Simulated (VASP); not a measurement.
# LiSi15C15 (a cell with a defect) in VASP: a series of runs

LiSi15C15 (a cell with a defect) is run at these levels: PBE; tasks: single point.

All numbers are computed with VASP 6.6.1; they aren't measurements. Logs are shortened: lines on timing, memory, paths and dates and some standing lists are left out, and cuts for length are marked.

### Step 1. The cell of the first run

The cell holds a defect, 31 atoms: a = 6.188 Å, b = 6.188 Å, c = 10.129 Å, α = 90.00°, β = 90.00°, γ = 120.00°.

### Step 2. Single point, PBE

The input, INCAR:

```
SYSTEM = LiSi15C15
PREC = Accurate
ENCUT = 650
EDIFF = 1E-6
ISMEAR = 0
SIGMA = 0.01
LREAL = Auto
LASPH = .TRUE.
NELM = 120
ALGO = Normal
ISIF = 2
LWAVE = .FALSE.
LCHARG = .FALSE.
GGA = PE
NBANDS = 82
NELECT = 124.0
GGA_COMPAT = .FALSE.
```

The input, KPOINTS:

```
Automatic mesh
0
Gamma
  1 1 1
  0.25 0.25 0.25
```

The input, POSCAR:

```
LiSi15C15
1.0
    6.1882622200      0.0000000600      0.0000000000
   -3.0941311600      5.3591922600      0.0000000000
    0.0000000000      0.0000000000     10.1293014700
Si Li C
15 1 15
Direct
    0.3333333300      0.1666666700      0.9378448200
    0.0000000000      0.0000000000      0.6878996800
    0.0000000000      0.0000000000      0.1878996800
    0.3333333300      0.6666666700      0.9378448200
    0.1666666700      0.8333333300      0.4378448200
    0.0000000000      0.5000000000      0.6878996800
    0.0000000000      0.5000000000      0.1878996800
    0.8333333300      0.1666666700      0.9378448200
    0.6666666700      0.3333333300      0.4378448200
    0.5000000000      0.0000000000      0.6878996800
    0.5000000000      0.0000000000      0.1878996800
    0.8333333300      0.6666666700      0.9378448200
    0.6666666700      0.8333333300      0.4378448200
    0.5000000000      0.5000000000      0.6878996800
    0.5000000000      0.5000000000      0.1878996800
    0.1666666700      0.3333333300      0.4378448200
    0.3333333300      0.1666666700      0.7498067800
    0.1666666700      0.3333333300      0.2498067800
    0.0000000000      0.0000000000      0.0004477300
    0.3333333300      0.6666666700      0.7498067800
    0.1666666700      0.8333333300      0.2498067800
    0.0000000000      0.5000000000      0.5004477300
    0.0000000000      0.5000000000      0.0004477300
    0.8333333300      0.1666666700      0.7498067800
    0.6666666700      0.3333333300      0.2498067800
    0.5000000000      0.0000000000      0.5004477300
    0.5000000000      0.0000000000      0.0004477300
    0.8333333300      0.6666666700      0.7498067800
    0.6666666700      0.8333333300      0.2498067800
    0.5000000000      0.5000000000      0.5004477300
    0.5000000000      0.5000000000      0.0004477300
```

Potentials or basis: VASP PAW PBE potentials, release 64 (Si, Li_sv, C).

Run with:

```console
> cat potpaw_PBE.64/Si/POTCAR potpaw_PBE.64/Li_sv/POTCAR potpaw_PBE.64/C/POTCAR > POTCAR
> mpirun -np 1 vasp_std > vasp.out
```

OUTCAR:

```text
SYSTEM = LiSi15C15
   PREC = Accurate
   ENCUT = 650
   EDIFF = 1E-6
   ISMEAR = 0
   LREAL = Auto
   LASPH = .TRUE.
   NELM = 120
   ISIF = 2
   GGA = PE
   NELECT = 124.0

 ion  position               nearest neighbor table
   1  0.333  0.167  0.938-  19 1.90  31 1.90  27 1.90  17 1.90   8 3.09   8 3.09   4 3.09   4 3.09
                            12 3.09  12 3.09   2 3.10  14 3.10  10 3.10   3 3.10  15 3.10  11 3.10
   2  0.000  0.000  0.688-  17 1.89  28 1.89  24 1.89  10 3.09  10 3.09   6 3.09   6 3.09  14 3.09
                            14 3.09   1 3.10  12 3.10   8 3.10  13 3.10   5 3.10
   3  0.000  0.000  0.188-  29 1.89  18 1.89  21 1.89  19 1.90  11 3.09  11 3.09   7 3.09   7 3.09
                            15 3.09  15 3.09  13 3.10   5 3.10   1 3.10  12 3.10   8 3.10
   4  0.333  0.667  0.938-  23 1.90  27 1.90  31 1.90  20 1.90  12 3.09  12 3.09   1 3.09   1 3.09
                             8 3.09   8 3.09   6 3.10  10 3.10  14 3.10   7 3.10  11 3.10  15 3.10
   5  0.167  0.833  0.438-  26 1.90  22 1.90  21 1.90  13 3.09  13 3.09   9 3.09   9 3.09  11 3.10
                             7 3.10   3 3.10  10 3.10   6 3.10   2 3.10
   6  0.000  0.500  0.688-  20 1.89  24 1.89  28 1.89  22 1.90  14 3.09  14 3.09   2 3.09   2 3.09
                            10 3.09  10 3.09   4 3.10   8 3.10  12 3.10   9 3.10   5 3.10
   7  0.000  0.500  0.188-  25 1.89  21 1.89  18 1.89  23 1.90  15 3.09  15 3.09   3 3.09   3 3.09
                            11 3.09  11 3.09   9 3.10   5 3.10   4 3.10   8 3.10  12 3.10
   8  0.833  0.167  0.938-  27 1.90  23 1.90  19 1.90  24 1.90   1 3.09   1 3.09  12 3.09  12 3.09
                             4 3.09   4 3.09  10 3.10   6 3.10   2 3.10  11 3.10   7 3.10   3 3.10
   9  0.667  0.333  0.438-  22 1.90  26 1.90  30 1.90  25 1.90  13 3.09  13 3.09   5 3.09   5 3.09
                             7 3.10  11 3.10  15 3.10   6 3.10  10 3.10  14 3.10
  10  0.500  0.000  0.688-  24 1.89  20 1.89  17 1.89  26 1.90   2 3.09   2 3.09  14 3.09  14 3.09
                             6 3.09   6 3.09   8 3.10   4 3.10   1 3.10   5 3.10   9 3.10  13 3.10
  11  0.500  0.000  0.188-  21 1.89  25 1.89  29 1.89  27 1.90   3 3.09   3 3.09  15 3.09  15 3.09
                             7 3.09   7 3.09   5 3.10   9 3.10  13 3.10   8 3.10   4 3.10   1 3.10
  12  0.833  0.667  0.938-  31 1.90  19 1.90  23 1.90  28 1.90   4 3.09   4 3.09   8 3.09   8 3.09
                             1 3.09   1 3.09  14 3.10   2 3.10   6 3.10  15 3.10   3 3.10   7 3.10
  13  0.667  0.833  0.438-  30 1.90  26 1.90  29 1.90   5 3.09   5 3.09   9 3.09   9 3.09   3 3.10
                            15 3.10  11 3.10   2 3.10  14 3.10  10 3.10
  14  0.500  0.500  0.688-  28 1.89  17 1.89  20 1.89  30 1.90   6 3.09   6 3.09  10 3.09  10 3.09
                             2 3.09   2 3.09  12 3.10   1 3.10   4 3.10  13 3.10   9 3.10
  15  0.500  0.500  0.188-  18 1.89  29 1.89  25 1.89  31 1.90   7 3.09   7 3.09  11 3.09  11 3.09
                             3 3.09   3 3.09  13 3.10   9 3.10  12 3.10   1 3.10   4 3.10
  16  0.167  0.333  0.438-  30 1.90  22 1.90  18 1.90
  17  0.333  0.167  0.750-   2 1.89  14 1.89  10 1.89   1 1.90
  18  0.167  0.333  0.250-  15 1.89   3 1.89   7 1.89  16 1.90
  19  0.000  0.000  0.000-   1 1.90  12 1.90   8 1.90   3 1.90
  20  0.333  0.667  0.750-   6 1.89  10 1.89  14 1.89   4 1.90
  21  0.167  0.833  0.250-  11 1.89   7 1.89   3 1.89   5 1.90
  22  0.000  0.500  0.500-   9 1.90   5 1.90  16 1.90   6 1.90
  23  0.000  0.500  0.000-   4 1.90   8 1.90  12 1.90   7 1.90
  24  0.833  0.167  0.750-  10 1.89   6 1.89   2 1.89   8 1.90
  25  0.667  0.333  0.250-   7 1.89  11 1.89  15 1.89   9 1.90
  26  0.500  0.000  0.500-   5 1.90   9 1.90  13 1.90  10 1.90
  27  0.500  0.000  0.000-   8 1.90   4 1.90   1 1.90  11 1.90
[... 204 lines left out ...]
   AEXX    =    0.0000 exact exchange contribution
   IVDW    =     0    specifies the selected vdW correction
   LEPSILON=     F    determine dielectric tensor
   LRPA    =     F    only Hartree local field effects (RPA)
 non-spin polarized calculation
 Gauss-broadening in eV      SIGMA  =   0.01
  energy-cutoff  :      650.00
  volume of cell :      335.93
 maximum number of plane-waves:     12640
 NGX is ok and might be reduce to    54
   NGX = 25   NGY = 25   NGZ = 43

 number of electron     124.0000011 magnetization

 Free energy of the ion-electron system (eV)
  ---------------------------------------------------
  ext. energy  EPLUGINS =         0.00000000
  ---------------------------------------------------
  free energy    TOTEN  =      -219.35050271 eV

  energy without entropy =     -219.35050271  energy(sigma->0) =     -219.35050271

 E-fermi :   8.1202     XC(G=0): -11.1248

 val. band max:        7.9465979136   @ k =  -0.2500  -0.2500   0.2500
 cond. band min:       9.1162906405   @ k =   0.5000   0.2500   0.2500
 fundamental gap:      1.1696927269
 Fermi energy:         8.1201985745

 k-point     1 :       0.2500    0.2500    0.2500
  band No.  band energies     occupation
      1     -35.2089      2.00000
      2      -7.1931      2.00000
      3      -6.4096      2.00000
      4      -6.2066      2.00000
      5      -6.1070      2.00000
      6      -5.5280      2.00000
[... 220 lines left out ...]
     73      12.8400      0.00000
     74      12.9661      0.00000
 [bands above 74 left out]

------------------------ aborting loop because EDIFF is reached ----------------------------------------

  FORCE on cell =-STRESS in cart. coord.  units (eV):
  Direction    XX          YY          ZZ          XY          YZ          ZX
  --------------------------------------------------------------------------------------
  -------------------------------------------------------------------------------------
  Total        7.4215898      0.0337718     13.4986252      0.0000001      2.1280405     -0.0000000
  in kB       35.3964726      0.1610710     64.3802380      0.0000003     10.1494596     -0.0000001
  external PRESSURE =      33.3125938 kB  Pullay stress =       0.0000000 kB

 VOLUME and BASIS-vectors are now :
 -----------------------------------------------------------------------------
  energy-cutoff  :      650.00
  volume of cell :      335.93
      direct lattice vectors                 reciprocal lattice vectors
     6.188262220  0.000000060  0.000000000     0.161596254  0.093297643  0.000000000
    -3.094131160  5.359192260  0.000000000    -0.000000002  0.186595283  0.000000000
     0.000000000  0.000000000 10.129301470     0.000000000  0.000000000  0.098723491

 POSITION                                       TOTAL-FORCE (eV/Angst)
 -----------------------------------------------------------------------------------
      1.54707      0.89320      9.49971        -0.272122     -0.009749      0.178178
      0.00000      0.00000      6.96794         0.000000     -0.567857     -0.505818
      0.00000      0.00000      1.90329        -0.000000      1.701408      0.537949
     -0.00000      3.57279      9.49971         0.000000     -0.128455     -0.220774
     -1.54707      4.46599      4.43506         0.538101     -2.092329      0.541371
     -1.54707      2.67960      6.96794         0.100653      0.254118     -1.761511
[... 23 lines left out ...]
      1.54707      2.67960      5.06919         1.764345      1.440569      0.905758
      1.54707      2.67960      0.00454         0.289588      0.224820     -0.311553
 -----------------------------------------------------------------------------------
    total drift:                               -0.000021      0.003090     -0.063002

  FREE ENERGIE OF THE ION-ELECTRON SYSTEM (eV)
  ---------------------------------------------------
  free  energy   TOTEN  =      -219.3505027105 eV

  energy  without entropy=     -219.3505027105  energy(sigma->0) =     -219.35050271
```

OSZICAR:

```text
N       E                     dE             d eps       ncg     rms          rms(c)
DAV:   1     0.511704728263E+03    0.51170E+03   -0.64387E+04   492   0.165E+03
DAV:   2    -0.192477982733E+03   -0.70418E+03   -0.67053E+03   608   0.275E+02
DAV:   3    -0.245977584131E+03   -0.53500E+02   -0.53060E+02   656   0.725E+01
DAV:   4    -0.248384838752E+03   -0.24073E+01   -0.24020E+01   760   0.137E+01
DAV:   5    -0.248478853919E+03   -0.94015E-01   -0.93995E-01   680   0.222E+00    0.333E+01
DAV:   6    -0.219580705541E+03    0.28898E+02   -0.10256E+02   568   0.254E+01    0.145E+01
DAV:   7    -0.219547992007E+03    0.32714E-01   -0.96034E+00   584   0.851E+00    0.680E+00
DAV:   8    -0.219397580451E+03    0.15041E+00   -0.13261E+00   576   0.295E+00    0.260E+00
DAV:   9    -0.219344467025E+03    0.53113E-01   -0.33135E-01   592   0.169E+00    0.640E-01
DAV:  10    -0.219349591129E+03   -0.51241E-02   -0.51478E-02   592   0.675E-01    0.287E-01
DAV:  11    -0.219350098883E+03   -0.50775E-03   -0.36895E-03   672   0.189E-01    0.163E-01
DAV:  12    -0.219350484283E+03   -0.38540E-03   -0.76505E-04   560   0.975E-02    0.442E-02
DAV:  13    -0.219350499927E+03   -0.15644E-04   -0.93340E-05   664   0.342E-02    0.156E-02
DAV:  14    -0.219350502107E+03   -0.21803E-05   -0.34592E-05   600   0.182E-02    0.692E-03
DAV:  15    -0.219350502711E+03   -0.60352E-06   -0.30872E-06   400   0.621E-03
   1 F= -.21935050E+03 E0= -.21935050E+03  d E =-.245557-133
```

stdout:

```text
POSCAR found type information on POSCAR SiLiC
 POSCAR found :  3 types and      31 ions
 scaLAPACK will be used
 LDA part: xc-table for (Slater+PW92), standard interpolation
 POSCAR, INCAR and KPOINTS ok, starting setup
 FFT: planning ... GRIDC
 FFT: planning ... GRID_SOFT
 FFT: planning ... GRID
 WAVECAR not read
 entering main loop
 the old and the new charge density differ
 old charge density:   123.00000 new  124.00000
    0.333E+01
```

Run time: 7.6 min. Hardware: 1 thread of Intel Xeon 8259CL, shared host; peak memory 0.54 GiB.

What came out:

```
Free energy   : -219.3505 eV
Largest force : 2.451 eV/Å
```

Forces on the atoms (eV/Å):
```
Si  -0.272 -0.010  0.178
Si   0.000 -0.568 -0.506
Si   0.000  1.701  0.538
Si   0.000 -0.128 -0.221
Si   0.538 -2.092  0.541
Si   0.101  0.254 -1.762
Si   1.089 -1.082  0.978
Si   0.272 -0.010  0.178
Si   0.000  1.231  0.483
Si   0.000 -0.231 -0.572
Si   0.000  0.473  0.322
Si   0.000  0.183 -0.307
Si  -0.538 -2.092  0.541
Si  -0.101  0.254 -1.762
Si  -1.089 -1.082  0.978
Li   0.000 -0.528  0.206
C    0.071 -0.030  0.042
C    0.000 -0.364 -1.982
C    0.000 -0.364 -0.266
C    0.000  0.116  0.662
C   -0.344  0.258 -0.059
C   -1.764  1.441  0.906
C   -0.290  0.225 -0.312
C   -0.071 -0.030  0.042
C    0.000 -0.033 -0.347
C    0.000  0.530  0.398
C    0.000 -0.068  0.010
C    0.000  0.122  0.554
C    0.344  0.258 -0.059
C    1.764  1.441  0.906
C    0.290  0.225 -0.312
```

Levels at points of the mesh, in eV from the Fermi level:
```csv
k point,band 59,band 60,band 61,band 62,band 63,band 64,band 65,band 66
"(0.25, 0.25, 0.25)",-1.51,-0.88,-0.45,-0.29,1.06,1.61,2.82,3.09
```

Caveat: the k points lie up to 0.59 Å⁻¹ apart; the cell carries a net charge on a neutralising background, which shifts energy and pressure; the cell is charged against a uniform background, so pressure and absolute levels hang on convention.

(Part 1 of 2 ends here.)
